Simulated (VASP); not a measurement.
# LaMgO3 (Pm-3m) in VASP: relaxation of cell and atoms with LDA

Aim: the relaxation of cell and atoms of LaMgO3 with LDA.

All numbers are computed with VASP 6.6.1; they aren't measurements. Logs are shortened: lines on timing, memory, paths and dates and some standing lists are left out, and cuts for length are marked.

### Step 1. The cell of the first run

Symmetry: Pm-3m, No. 221, cubic system. The conventional cell has a = 3.946 Å, b = 3.946 Å, c = 3.946 Å, α = 90.00°, β = 90.00°, γ = 90.00°. La (site symmetry m-3m) has 12 O at 2.79 Å and 8 Mg at 3.42 Å within 3.7 Å. Within 2.6 Å of Mg (site symmetry m-3m) lie 6 O at 1.97 Å. O (site symmetry 4/mmm) has 2 Mg at 1.97 Å within 2.6 Å.

### Step 2. Relaxation of cell and atoms, LDA

Input file INCAR:

```
SYSTEM = LaMgO3
PREC     = Accurate       ! precision mode
ENCUT    = 600            ! plane-wave cutoff, eV
EDIFF    = 1E-7           ! SCF threshold, eV
ISMEAR   = 1              ! smearing method
SIGMA    = 0.1            ! smearing width, eV
LREAL    = .FALSE.        ! projectors in reciprocal space
LASPH    = .TRUE.         ! aspherical terms in the spheres
NELM     = 200            ! most SCF steps
ALGO     = Normal         ! electronic algorithm
ISIF     = 3              ! what is computed and relaxed
LWAVE    = .FALSE.        ! write WAVECAR
LCHARG   = .FALSE.        ! write CHGCAR
GGA      = CA             ! functional
IBRION   = 2              ! ionic algorithm
NSW      = 80             ! ionic steps
EDIFFG   = -0.01          ! ionic threshold
GGA_COMPAT= .FALSE.      
NELMIN   = 4            
LMAXMIX  = 6              ! l up to which the mixer works
```

Input file KPOINTS:

```
Automatic mesh
0
G
  5 5 5
  0 0 0
```

Input file POSCAR:

```
LaMgO3
1.0
    3.9457890000      0.0000000000      0.0000000000
    0.0000000000      3.9457890000      0.0000000000
    0.0000000000      0.0000000000      3.9457890000
La Mg O
1 1 3
Direct
    0.0000000000      0.0000000000      0.0000000000
    0.5000000000      0.5000000000      0.5000000000
    0.5000000000      0.5000000000      0.0000000000
    0.5000000000      0.0000000000      0.5000000000
    0.0000000000      0.5000000000      0.5000000000
```

Potentials or basis: VASP PAW LDA potentials, release 64 (La, Mg_sv, O).

Command:

```sh
cat potpaw_LDA.64/La/POTCAR potpaw_LDA.64/Mg_sv/POTCAR potpaw_LDA.64/O/POTCAR > POTCAR
mpirun -np 1 vasp_std > vasp.out
```

OUTCAR:

```text
SYSTEM = LaMgO3
   PREC = Accurate
   ENCUT = 600
   EDIFF = 1E-7
   ISMEAR = 1
   LREAL = .FALSE.
   LASPH = .TRUE.
   NELM = 200
   ISIF = 3
   GGA = CA
   IBRION = 2
   NSW = 80
   EDIFFG = -0.01
   NELMIN = 4

 ion  position               nearest neighbor table
   1  0.000  0.000  0.000-   3 2.79   4 2.79   5 2.79   4 2.79   5 2.79   3 2.79   5 2.79   5 2.79
                             3 2.79   4 2.79   4 2.79   3 2.79
   2  0.500  0.500  0.500-   3 1.97   4 1.97   5 1.97   3 1.97   4 1.97   5 1.97
   3  0.500  0.500  0.000-   2 1.97   2 1.97   1 2.79   1 2.79   1 2.79   1 2.79
   4  0.500  0.000  0.500-   2 1.97   2 1.97   1 2.79   1 2.79   1 2.79   1 2.79
   5  0.000  0.500  0.500-   2 1.97   2 1.97   1 2.79   1 2.79   1 2.79   1 2.79

  LATTYP: Found a simple cubic cell.
 ALAT       =     3.9457890000

  Lattice vectors:

 A1 = (   3.9457890000,   0.0000000000,   0.0000000000)
 A2 = (   0.0000000000,   3.9457890000,   0.0000000000)
 A3 = (   0.0000000000,   0.0000000000,   3.9457890000)

Analysis of symmetry for initial positions (statically):
=====================================================================
 Subroutine PRICEL returns:
 Original cell was already a primitive cell.

 Routine SETGRP: Setting up the symmetry group for a
 simple cubic supercell.

 Subroutine GETGRP returns: Found 48 space group operations
 (whereof 48 operations were pure point group operations)
 out of a pool of 48 trial point group operations.

The static configuration has the point symmetry O_h .

Analysis of symmetry for dynamics (positions and initial velocities):
=====================================================================
 Subroutine PRICEL returns:
 Original cell was already a primitive cell.

 Routine SETGRP: Setting up the symmetry group for a
 simple cubic supercell.

 Subroutine GETGRP returns: Found 48 space group operations
 (whereof 48 operations were pure point group operations)
 out of a pool of 48 trial point group operations.

The dynamic configuration has the point symmetry O_h .

 Subroutine INISYM returns: Found 48 space group operations
 (whereof 48 operations are pure point group operations),
 and found     1 'primitive' translations

----------------------------------------------------------------------------------------

                                     Primitive cell

  volume of cell :      61.4330

  direct lattice vectors                    reciprocal lattice vectors
     3.945789000  0.000000000  0.000000000     0.253434738  0.000000000  0.000000000
     0.000000000  3.945789000  0.000000000     0.000000000  0.253434738  0.000000000
     0.000000000  0.000000000  3.945789000     0.000000000  0.000000000  0.253434738

  length of vectors
     3.945789000  3.945789000  3.945789000     0.253434738  0.253434738  0.253434738

  position of ions in fractional coordinates (direct lattice)
     0.000000000  0.000000000  0.000000000
     0.500000000  0.500000000  0.500000000
     0.500000000  0.500000000  0.000000000
     0.500000000  0.000000000  0.500000000
     0.000000000  0.500000000  0.500000000

  ion indices of the primitive-cell ions
   primitive index   ion index
                 1           1
                 2           2
                 3           3
                 4           4
                 5           5

----------------------------------------------------------------------------------------

 KPOINTS: Automatic mesh

Automatic generation of k-mesh.
 Grid dimensions read from file:
 generate k-points for:    5    5    5

 Generating k-lattice:

  Cartesian coordinates                     Fractional coordinates (reciprocal lattice)
     0.050686948  0.000000000  0.000000000     0.200000000  0.000000000  0.000000000
     0.000000000  0.050686948  0.000000000     0.000000000  0.200000000  0.000000000
     0.000000000  0.000000000  0.050686948     0.000000000  0.000000000  0.200000000

  Length of vectors
     0.050686948  0.050686948  0.050686948

  Shift w.r.t. Gamma in fractional coordinates (k-lattice)
     0.000000000  0.000000000  0.000000000

 Subroutine IBZKPT returns following result:
 ===========================================

 Found     10 irreducible k-points:

 Following reciprocal coordinates:
            Coordinates               Weight
  0.000000  0.000000  0.000000      1.000000
  0.200000  0.000000  0.000000      6.000000
  0.400000  0.000000  0.000000      6.000000
  0.200000  0.200000  0.000000     12.000000
  0.400000  0.200000  0.000000     24.000000
  0.400000  0.400000  0.000000     12.000000
  0.200000  0.200000  0.200000      8.000000
  0.400000  0.200000  0.200000     24.000000
  0.400000  0.400000  0.200000     24.000000
  0.400000  0.400000  0.400000      8.000000
   k-points           NKPTS =     10   k-points in BZ     NKDIM =     10   number of bands    NBANDS=     23
   number of dos      NEDOS =    301   number of ions     NIONS =      5
   total plane-waves  NPLWV =  32768
   dimension x,y,z NGX =    32 NGY =   32 NGZ =   32
   dimension x,y,z NGXF=    64 NGYF=   64 NGZF=   64
   ions per type =               1   1   3
   NGX,Y,Z   is equivalent  to a cutoff of  13.48, 13.48, 13.48 a.u.
   NGXF,Y,Z  is equivalent  to a cutoff of  26.96, 26.96, 26.96 a.u.
 SYSTEM =  LaMgO3
   PREC   = accura    normal or accurate (medium, high low for compatibility)
   ISTART =      0    job   : 0-new  1-cont  2-samecut
   ICHARG =      2    charge: 1-file 2-atom 10-const
   ISPIN  =      1    spin polarized calculation?
   LNONCOLLINEAR =      F non collinear calculations
   LSORBIT =      F    spin-orbit coupling
   LASPH  =      T    aspherical Exc in radial PAW
   ENCUT  =  600.0 eV  44.10 Ry    6.64 a.u.   7.88  7.88  7.88*2*pi/ulx,y,z
   NELM   =    200;   NELMIN=  4; NELMDL= -5     # of ELM steps
   EDIFF  = 0.1E-06   stopping-criterion for ELM
   LREAL  =      F    real-space projection
   EDIFFG = -.1E-01   stopping-criterion for IOM
   NSW    =     80    number of steps for IOM
   IBRION =      2    ionic relax: 0-MD 1-quasi-New 2-CG
   NFREE  =      1    steps in history (QN), initial steepest desc. (CG)
   ISIF   =      3    stress and relaxation
   ISYM   =      2    0-nonsym 1-usesym 2-fastsym
   POTIM  = 0.5000    time-step for ionic-motion
   TEBEG  =    0.0;   TEEND  =   0.0 temperature during run
   PSTRESS=    0.0 pullay stress
   NELECT =      39.0000    total number of electrons
   NUPDOWN=      -1.0000    fix difference up-down
   EMIN   =  10.00;   EMAX   =-10.00  energy-range for DOS
   EFERMI =   0.00;   METHOD = LEGACY
   ISMEAR =     1;   SIGMA  =   0.10  broadening in eV -4-tet -1-fermi 0-gaus
   EFERMI_NEDOS =   21; number of points for ismear=-14 and -15
   IALGO  =     38    algorithm
   IMIX   =      4    mixing-type and parameters
     AMIX     =   0.40;   BMIX     =  1.00
     AMIX_MAG =   1.60;   BMIX_MAG =  1.00
  volume/ion in A,a.u.               =      12.29        82.91
  Fermi-wavevector in a.u.,A,eV,Ry     =   1.407006  2.658855 26.934976  1.979665
  Thomas-Fermi vector in A             =   2.529309
   LORBIT       =      0    0 simple, 1 ext, 2 COOP (PROOUT), +10 PAW based schemes
   GGA     = CA    functional components
   LHFCALC =     F    Hartree Fock is set to
   AEXX    =    0.0000 exact exchange contribution
   IVDW    =     0    specifies the selected vdW correction
   LEPSILON=     F    determine dielectric tensor
   LRPA    =     F    only Hartree local field effects (RPA)
 conjugate gradient relaxation of ions
 non-spin polarized calculation
 Methfessel and Paxton  Order N= 1 SIGMA  =   0.10
  energy-cutoff  :      600.00
  volume of cell :       61.43
 maximum number of plane-waves:      2103
 NGX is ok and might be reduce to    32
   NGX = 15   NGY = 15   NGZ = 15

--------------------------------------- Ionic step        1  -------------------------------------------

 number of electron      38.9999936 magnetization

 Free energy of the ion-electron system (eV)
  ---------------------------------------------------
  ext. energy  EPLUGINS =         0.00000000
  ---------------------------------------------------
  free energy    TOTEN  =       -37.60652452 eV

  energy without entropy =      -37.59574619  energy(sigma->0) =      -37.60293174

------------------------ aborting loop because EDIFF is reached ----------------------------------------

  FORCE on cell =-STRESS in cart. coord.  units (eV):
  Direction    XX          YY          ZZ          XY          YZ          ZX
  --------------------------------------------------------------------------------------
  -------------------------------------------------------------------------------------
  Total       -4.0716724     -4.0716724     -4.0716724     -0.0000000      0.0000000     -0.0000000
  in kB     -106.1895629   -106.1895629   -106.1895629     -0.0000000      0.0000000     -0.0000000
  external PRESSURE =    -106.1895629 kB  Pullay stress =       0.0000000 kB
[... 63 lines left out ...]
  energy  without entropy=      -37.7087793974  energy(sigma->0) =      -37.71189884

--------------------------------------- Ionic step        3  -------------------------------------------

 number of electron      39.0000036 magnetization

 Free energy of the ion-electron system (eV)
  ---------------------------------------------------
  ext. energy  EPLUGINS =         0.00000000
  ---------------------------------------------------
  free energy    TOTEN  =       -37.76869990 eV

  energy without entropy =      -37.76147038  energy(sigma->0) =      -37.76629006

 E-fermi :   5.6782     XC(G=0): -12.0259

 val. band max:        5.6759351274   @ k =   0.4000   0.4000   0.4000
 cond. band min:       5.6968887641   @ k =   0.4000   0.4000   0.0000
 fundamental gap:      0.0209536367
 Fermi energy:         5.6782212877

 k-point     1 :       0.0000    0.0000    0.0000
  band No.  band energies     occupation
      1     -64.2335      2.00000
      2     -31.7666      2.00000
      3     -31.7666      2.00000
      4     -31.7666      2.00000
      5     -24.5732      2.00000
      6     -11.2181      2.00000
[... 281 lines left out ...]
  FREE ENERGIE OF THE ION-ELECTRON SYSTEM (eV)
  ---------------------------------------------------
  free  energy   TOTEN  =       -37.7686999050 eV

  energy  without entropy=      -37.7614703808  energy(sigma->0) =      -37.76629006

 reached required accuracy - stopping structural energy minimisation
```

Wall time 45 s (1 thread of AMD EPYC 7R43 (Zen 3), shared host); peak memory 0.15 GiB.

What came out:

* Free energy: -37.7687 eV
* Relaxed volume: 11.38 Å³/atom
* Relaxed cell: a = 3.846 Å, b = 3.846 Å, c = 3.846 Å, α = 90.00°, β = 90.00°, γ = 90.00°
* Space group after relaxing (to 0.1 Å): Pm-3m (No. 221)
* Energy gained by relaxing: 32.4 meV/atom
* Ionic steps: 3
* Pressure after relaxing: 0.0 GPa
* Band gap on the k mesh: zero (an odd number of electrons rules out a gap without spin polarisation)

The path:
```tsv
step	energy change (eV)	largest force (eV/Å)	pressure (GPa)	volume (Å³)
1	0.0000	0.0000	-10.62	61.43
2	-0.1069	0.0000	7.70	54.47
3	-0.1622	0.0000	-0.03	56.88
```

Final structure:
```xyz
5
Lattice="3.8457 0.0000 0.0000 0.0000 3.8457 0.0000 0.0000 0.0000 3.8457" Properties=species:S:1:pos:R:3 pbc="T T T"
La    0.0000    0.0000    0.0000
Mg    1.9229    1.9229    1.9229
O     1.9229    1.9229    0.0000
O     1.9229    0.0000    1.9229
O     0.0000    1.9229    1.9229
```

Caveat: the cutoff is under 1.25 times the usual one of these potentials, so pressure, stress and relaxed cells hold a basis-set (Pulay) error; spin-orbit coupling is left out, which moves the levels of the heavy elements; an odd number of electrons without spin polarisation forces a metal; a magnetic or distorted state may lie lower.

The gap in the log of VASP goes by the Fermi energy; the results here count the filled bands.